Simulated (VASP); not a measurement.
# CsLi2Br3 (P1) in VASP: a series of runs

The runs below take CsLi2Br3 through single point, with r2SCAN.

Everything below comes from runs of VASP 6.6.1. Logs are shortened: lines on timing, memory, paths and dates and some standing lists are left out, and cuts for length are marked.

**1. The cell of the first run**

The typed cell holds 6 atoms: a = 7.581 Å, b = 7.581 Å, c = 7.581 Å, α = 144.12°, β = 136.23°, γ = 57.84°.

**2. Single point, r2SCAN**

The input, POSCAR:

```
CsLi2Br3
1.0
   -2.3354078304      2.8259266677      6.6358930973
    2.3354078304     -2.8259266677      6.6358930973
    2.3354078304      2.8259266677     -6.6358930973
Cs Li Br
1 2 3
Direct
    0.0012592586      0.5043252358      0.5079698553
    0.2569035864      0.7018142349      0.4173370385
    0.6602792536      0.1750622842      0.4591667014
    0.7655349533      0.7763244841     -0.0020664291
    0.2272369431      0.2207991081      0.0048890690
    0.4873867113      0.0047043734      0.4838692826
```

The input, INCAR.step1:

```
SYSTEM = CsLi2Br3
ALGO     = Normal         ! electronic algorithm
EDIFF    = 1E-4           ! SCF threshold, eV
ENCUT    = 520            ! plane-wave cutoff, eV
GGA      = PE             ! functional
ISMEAR   = -1             ! smearing method
LASPH    = .TRUE.         ! aspherical terms in the spheres
LCHARG   = .FALSE.        ! write CHGCAR
LREAL    = .FALSE.        ! projectors in reciprocal space
LWAVE    = .TRUE.         ! write WAVECAR
NBANDS   = 27             ! bands
NELM     = 60             ! most SCF steps
PREC     = Accurate       ! precision mode
SIGMA    = 0.069          ! smearing width, eV
```

The input, INCAR.step2:

```
SYSTEM = CsLi2Br3
ALGO     = Normal         ! electronic algorithm
EDIFF    = 1E-6           ! SCF threshold, eV
ENCUT    = 520            ! plane-wave cutoff, eV
ISIF     = 2              ! what is computed and relaxed
ISMEAR   = -1             ! smearing method
ISTART   = 1            
LASPH    = .TRUE.         ! aspherical terms in the spheres
LCHARG   = .FALSE.        ! write CHGCAR
LMIXTAU  = .TRUE.       
LREAL    = .FALSE.        ! projectors in reciprocal space
LWAVE    = .FALSE.        ! write WAVECAR
METAGGA  = R2SCAN         ! meta-GGA
NBANDS   = 27             ! bands
NELM     = 60             ! most SCF steps
PREC     = Accurate       ! precision mode
SIGMA    = 0.069          ! smearing width, eV
```

The input, KPOINTS:

```
k-points
0
G
  4 4 4
  0 0 0
```

Potentials or basis: VASP PAW PBE potentials, release 64 (Cs_sv, Li_sv, Br).

Launch:

```sh
cat potpaw_PBE.64/Cs_sv/POTCAR potpaw_PBE.64/Li_sv/POTCAR potpaw_PBE.64/Br/POTCAR > POTCAR
cp INCAR.step1 INCAR
mpirun -np 1 vasp_std > vasp.out
cp INCAR.step2 INCAR
mpirun -np 1 vasp_std > vasp.out
```

OUTCAR:

```text
SYSTEM = CsLi2Br3
   EDIFF = 1E-6
   ENCUT = 520
   ISIF = 2
   ISMEAR = -1
   ISTART = 1
   LASPH = .TRUE.
   LREAL = .FALSE.
   METAGGA = R2SCAN
   NELM = 60
   PREC = Accurate

 ion  position               nearest neighbor table
   1  0.001  0.504  0.508-
   2  0.257  0.702  0.417-   5 2.12
   3  0.660  0.175  0.459-   6 2.44   4 2.52   4 2.66   5 2.67
   4  0.766  0.776  0.998-   3 2.52   3 2.66
   5  0.227  0.221  0.005-   2 2.12   3 2.67
   6  0.487  0.005  0.484-   3 2.44

  LATTYP: Found a body centered orthorhombic cell.
 ALAT       =     4.6708156608
 B/A-ratio  =     1.2100356224
 C/A-ratio  =     2.8414279557

  Lattice vectors:

 A1 = (  -2.3354078304,   2.8259266677,   6.6358930973)
 A2 = (   2.3354078304,  -2.8259266677,   6.6358930973)
 A3 = (   2.3354078304,   2.8259266677,  -6.6358930973)

Analysis of symmetry for initial positions (statically):
=====================================================================
 Subroutine PRICEL returns:
 Original cell was already a primitive cell.

 Routine SETGRP: Setting up the symmetry group for a
 body centered orthorhombic supercell.

 Subroutine GETGRP returns: Found  1 space group operations
 (whereof  1 operations were pure point group operations)
 out of a pool of  8 trial point group operations.

The static configuration has the point symmetry C_1 .

Analysis of symmetry for dynamics (positions and initial velocities):
=====================================================================
 Subroutine PRICEL returns:
 Original cell was already a primitive cell.

 Routine SETGRP: Setting up the symmetry group for a
 body centered orthorhombic supercell.

 Subroutine GETGRP returns: Found  1 space group operations
 (whereof  1 operations were pure point group operations)
 out of a pool of  8 trial point group operations.

The dynamic configuration has the point symmetry C_1 .

 Subroutine INISYM returns: Found  1 space group operations
 (whereof  1 operations are pure point group operations),
 and found     1 'primitive' translations

----------------------------------------------------------------------------------------

                                     Primitive cell

  volume of cell :     175.1794

  direct lattice vectors                    reciprocal lattice vectors
    -2.335407830  2.825926668  6.635893097     0.000000000  0.176933112  0.075347808
     2.335407830 -2.825926668  6.635893097     0.214095368  0.000000000  0.075347808
     2.335407830  2.825926668 -6.635893097     0.214095368  0.176933112  0.000000000

  length of vectors
     7.581231329  7.581231329  7.581231329     0.192308654  0.226967220  0.277744762

  position of ions in fractional coordinates (direct lattice)
     0.001259259  0.504325236  0.507969855
     0.256903586  0.701814235  0.417337039
     0.660279254  0.175062284  0.459166701
     0.765534953  0.776324484  0.997933571
     0.227236943  0.220799108  0.004889069
     0.487386711  0.004704373  0.483869283

  ion indices of the primitive-cell ions
   primitive index   ion index
                 1           1
                 2           2
                 3           3
                 4           4
                 5           5
                 6           6

----------------------------------------------------------------------------------------

 KPOINTS: k-points

Automatic generation of k-mesh.
 Grid dimensions read from file:
 generate k-points for:    4    4    4

 Generating k-lattice:

  Cartesian coordinates                     Fractional coordinates (reciprocal lattice)
     0.000000000  0.044233278  0.018836952     0.250000000  0.000000000  0.000000000
     0.053523842  0.000000000  0.018836952     0.000000000  0.250000000  0.000000000
     0.053523842  0.044233278  0.000000000     0.000000000  0.000000000  0.250000000

  Length of vectors
     0.048077163  0.056741805  0.069436191

  Shift w.r.t. Gamma in fractional coordinates (k-lattice)
     0.000000000  0.000000000  0.000000000

 Subroutine IBZKPT returns following result:
 ===========================================

 Found     36 irreducible k-points:

 Following reciprocal coordinates:
            Coordinates               Weight
  0.000000  0.000000  0.000000      1.000000
  0.250000  0.000000  0.000000      2.000000
  0.000000 -0.250000  0.250000      2.000000
  0.500000  0.000000  0.000000      1.000000
  0.000000  0.500000  0.500000      1.000000
  0.000000  0.250000  0.000000      2.000000
[... 16 lines left out ...]
  0.500000  0.250000  0.250000      2.000000
  0.500000  0.500000  0.000000      1.000000
 [... further k-points ...]
   k-points           NKPTS =     36   k-points in BZ     NKDIM =     36   number of bands    NBANDS=     27
   number of dos      NEDOS =    301   number of ions     NIONS =      6
   total plane-waves  NPLWV = 175616
   dimension x,y,z NGX =    56 NGY =   56 NGZ =   56
   dimension x,y,z NGXF=   112 NGYF=  112 NGZF=  112
   ions per type =               1   2   3
   NGX,Y,Z   is equivalent  to a cutoff of  12.28, 12.28, 12.28 a.u.
   NGXF,Y,Z  is equivalent  to a cutoff of  24.56, 24.56, 24.56 a.u.
 SYSTEM =  CsLi2Br3
   PREC   = accura    normal or accurate (medium, high low for compatibility)
   ISTART =      1    job   : 0-new  1-cont  2-samecut
   ICHARG =      0    charge: 1-file 2-atom 10-const
   ISPIN  =      1    spin polarized calculation?
   LNONCOLLINEAR =      F non collinear calculations
   LSORBIT =      F    spin-orbit coupling
   LASPH  =      T    aspherical Exc in radial PAW
   ENCUT  =  520.0 eV  38.22 Ry    6.18 a.u.  14.10 14.10 14.10*2*pi/ulx,y,z
   NELM   =     60;   NELMIN=  2; NELMDL=  0     # of ELM steps
   EDIFF  = 0.1E-05   stopping-criterion for ELM
   LREAL  =      F    real-space projection
   EDIFFG = 0.1E-04   stopping-criterion for IOM
   NSW    =      0    number of steps for IOM
   IBRION =     -1    ionic relax: 0-MD 1-quasi-New 2-CG
   NFREE  =      0    steps in history (QN), initial steepest desc. (CG)
   ISIF   =      2    stress and relaxation
   ISYM   =      2    0-nonsym 1-usesym 2-fastsym
   POTIM  = 0.5000    time-step for ionic-motion
   TEBEG  =    0.0;   TEEND  =   0.0 temperature during run
   PSTRESS=    0.0 pullay stress
   NELECT =      36.0000    total number of electrons
   NUPDOWN=      -1.0000    fix difference up-down
   EMIN   =  10.00;   EMAX   =-10.00  energy-range for DOS
   EFERMI =   0.00;   METHOD = LEGACY
   ISMEAR =    -1;   SIGMA  =   0.07  broadening in eV -4-tet -1-fermi 0-gaus
   EFERMI_NEDOS =   21; number of points for ismear=-14 and -15
   IALGO  =     38    algorithm
   IMIX   =      4    mixing-type and parameters
     AMIX     =   0.40;   BMIX     =  1.00
     AMIX_MAG =   1.60;   BMIX_MAG =  1.00
  volume/ion in A,a.u.               =      29.20       197.03
  Fermi-wavevector in a.u.,A,eV,Ry     =   0.966084  1.825633 12.698553  0.933317
  Thomas-Fermi vector in A             =   2.095855
   LORBIT       =      0    0 simple, 1 ext, 2 COOP (PROOUT), +10 PAW based schemes
   METAGGA = R2SCAN    functional components
   LHFCALC =     F    Hartree Fock is set to
   AEXX    =    0.0000 exact exchange contribution
   IVDW    =     0    specifies the selected vdW correction
   LEPSILON=     F    determine dielectric tensor
   LRPA    =     F    only Hartree local field effects (RPA)
 non-spin polarized calculation
  energy-cutoff  :      520.00
  volume of cell :      175.18
 maximum number of plane-waves:      4739
   NGX = 29   NGY = 29   NGZ = 29

 number of electron      36.0000001 magnetization

 Free energy of the ion-electron system (eV)
  ---------------------------------------------------
  ext. energy  EPLUGINS =         0.00000000
  ---------------------------------------------------
  free energy    TOTEN  =       -80.19493442 eV

  energy without entropy =      -80.19493442  energy(sigma->0) =      -80.19493442

 E-fermi :   0.8870     XC(G=0):  -8.2129

 val. band max:       -0.7276506917   @ k =   0.0000   0.0000   0.0000
 cond. band min:       4.3883439228   @ k =   0.0000   0.0000   0.0000
 fundamental gap:      5.1159946145
 Fermi energy:         0.8869826967

 k-point     1 :       0.0000    0.0000    0.0000
  band No.  band energies     occupation
      1     -46.6915      2.00000
      2     -46.3318      2.00000
      3     -20.9258      2.00000
      4     -14.5998      2.00000
      5     -14.0083      2.00000
      6     -13.6142      2.00000
[... 19 lines left out ...]
     26       7.9773      0.00000
     27       8.2387      0.00000

 k-point     2 :       0.2500    0.0000    0.0000
  band No.  band energies     occupation
      1     -46.6915      2.00000
      2     -46.3317      2.00000
      3     -20.9237      2.00000
      4     -14.5461      2.00000
      5     -14.0750      2.00000
      6     -13.6365      2.00000
[... 19 lines left out ...]
     26       7.9617      0.00000
     27       8.6842      0.00000

 k-point     3 :       0.0000   -0.2500    0.2500
  band No.  band energies     occupation
      1     -46.6915      2.00000
      2     -46.3317      2.00000
      3     -20.9237      2.00000
      4     -14.5449      2.00000
      5     -14.0760      2.00000
      6     -13.6368      2.00000
[... 19 lines left out ...]
     26       7.9771      0.00000
     27       8.7064      0.00000

 k-point     4 :       0.5000    0.0000    0.0000
  band No.  band energies     occupation
      1     -46.6915      2.00000
      2     -46.3317      2.00000
      3     -20.9216      2.00000
      4     -14.4713      2.00000
      5     -14.1619      2.00000
      6     -13.6597      2.00000
[... 19 lines left out ...]
     26       8.1297      0.00000
     27       8.4815      0.00000

 k-point     5 :       0.0000    0.5000    0.5000
  band No.  band energies     occupation
      1     -46.6915      2.00000
      2     -46.3317      2.00000
      3     -20.9217      2.00000
      4     -14.4676      2.00000
      5     -14.1652      2.00000
      6     -13.6602      2.00000
[... 19 lines left out ...]
     26       8.2492      0.00000
     27       8.3711      0.00000

 k-point     6 :       0.0000    0.2500    0.0000
  band No.  band energies     occupation
      1     -46.6915      2.00000
      2     -46.3317      2.00000
      3     -20.9149      2.00000
      4     -14.5490      2.00000
      5     -14.0660      2.00000
      6     -13.6159      2.00000
[... 444 lines left out ...]
      1     -46.6914      2.00000
      2     -46.3317      2.00000
      3     -20.9030      2.00000
      4     -14.4727      2.00000
      5     -14.1459      2.00000
      6     -13.6152      2.00000
[... 19 lines left out ...]
     26       8.2586      0.00000
     27       8.7585      0.00000

 k-point    22 :       0.0000    0.2500    0.2500
  band No.  band energies     occupation
      1     -46.6914      2.00000
      2     -46.3317      2.00000
      3     -20.9030      2.00000
      4     -14.4731      2.00000
      5     -14.1455      2.00000
      6     -13.6152      2.00000
[... 19 lines left out ...]
     26       8.2624      0.00000
     27       8.7872      0.00000

 k-point    23 :       0.5000    0.2500    0.2500
  band No.  band energies     occupation
      1     -46.6914      2.00000
      2     -46.3317      2.00000
      3     -20.9030      2.00000
      4     -14.4728      2.00000
      5     -14.1459      2.00000
      6     -13.6151      2.00000
[... 19 lines left out ...]
     26       8.1954      0.00000
     27       8.7391      0.00000

 k-point    24 :       0.5000    0.5000    0.0000
  band No.  band energies     occupation
      1     -46.6914      2.00000
      2     -46.3317      2.00000
      3     -20.9020      2.00000
      4     -14.4703      2.00000
      5     -14.1436      2.00000
      6     -13.6122      2.00000
[... 19 lines left out ...]
     26       7.8366      0.00000
     27       8.4242      0.00000

 [... further k-points ...]

------------------------ aborting loop because EDIFF is reached ----------------------------------------

  FORCE on cell =-STRESS in cart. coord.  units (eV):
  Direction    XX          YY          ZZ          XY          YZ          ZX
  --------------------------------------------------------------------------------------
  -------------------------------------------------------------------------------------
  Total        3.1385523     -0.1587698      0.6884831     -0.1423745     -0.0455447      0.7965183
  in kB       28.7049607     -1.4520963      6.2968145     -1.3021466     -0.4165486      7.2848962
  external PRESSURE =      11.1832263 kB  Pullay stress =       0.0000000 kB

 VOLUME and BASIS-vectors are now :
 -----------------------------------------------------------------------------
  energy-cutoff  :      520.00
  volume of cell :      175.18
      direct lattice vectors                 reciprocal lattice vectors
    -2.335407830  2.825926668  6.635893097     0.000000000  0.176933112  0.075347808
     2.335407830 -2.825926668  6.635893097     0.214095368  0.000000000  0.075347808
     2.335407830  2.825926668 -6.635893097     0.214095368  0.176933112  0.000000000

 POSITION                                       TOTAL-FORCE (eV/Angst)
 -----------------------------------------------------------------------------------
      2.36118      0.01386     -0.01583        -0.031292     -0.133114     -0.194613
      2.01370     -0.07792      3.59254         1.749479     -0.120791      1.000247
     -0.06084      2.66876      2.49626         0.134527      0.019505      0.018770
      2.35578      2.78960      3.60943        -0.188906      0.127139      0.022629
     -0.00362      0.03201      2.94068        -1.652921     -0.066998     -0.565774
      0.00277      2.73140      0.05456        -0.010887      0.174259     -0.281258
 -----------------------------------------------------------------------------------
    total drift:                                0.002511     -0.019096      0.031845

  FREE ENERGIE OF THE ION-ELECTRON SYSTEM (eV)
  ---------------------------------------------------
  free  energy   TOTEN  =       -80.1949344197 eV

  energy  without entropy=      -80.1949344197  energy(sigma->0) =      -80.19493442
```

Run time: 9.3 min. Hardware: 1 thread of Intel Xeon 6975P-C (Granite Rapids), shared host; peak memory 0.56 GiB.

What came out:

```
Free energy            : -80.1949 eV
Largest force          : 2.019 eV/Å
Band gap on the k mesh : 5.12 eV
```

Forces on the atoms (eV/Å):
```
Cs  -0.031 -0.133 -0.195
Li   1.749 -0.121  1.000
Li   0.135  0.020  0.019
Br  -0.189  0.127  0.023
Br  -1.653 -0.067 -0.566
Br  -0.011  0.174 -0.281
```

Levels at points of the mesh, in eV from the valence-band top:
```csv
k point,band 14,band 15,band 16,band 17,band 18,band 19,band 20,band 21,band 22,band 23
"(0.00, 0.00, 0.00)",-0.86,-0.63,-0.37,-0.23,0.00,5.12,6.13,6.76,6.95,7.73
"(0.50, 0.00, 0.00)",-1.33,-0.91,-0.73,-0.40,-0.38,6.27,7.00,7.09,7.70,7.75
"(0.00, 0.50, 0.50)",-1.33,-0.94,-0.75,-0.40,-0.36,6.27,7.00,7.18,7.57,7.74
"(0.00, 0.50, 0.00)",-1.44,-1.10,-0.91,-0.64,-0.46,7.08,7.43,7.49,7.76,8.07
"(0.50, 0.00, 0.50)",-1.49,-1.06,-0.90,-0.63,-0.47,7.00,7.41,7.51,7.85,8.18
"(0.50, 0.50, 0.00)",-1.00,-0.48,-0.40,-0.25,-0.20,5.92,6.39,7.49,7.75,7.92
"(0.00, 0.00, 0.50)",-1.01,-0.48,-0.41,-0.24,-0.21,5.93,6.39,7.41,7.76,7.91
"(0.50, 0.50, 0.50)",-0.94,-0.80,-0.36,-0.24,-0.22,5.58,6.30,6.42,6.66,6.77
```

Caveat: the cutoff is under 1.25 times the usual one of these potentials, so pressure, stress and relaxed cells hold a basis-set (Pulay) error; the atoms stand as in a frame of molecular dynamics; the PAW data sets were made with another functional, which shifts forces and pressure a little; spin-orbit coupling is left out, which moves the levels of the heavy elements. A k mesh can miss the band edges.

(Continued in part 2 of 2.)
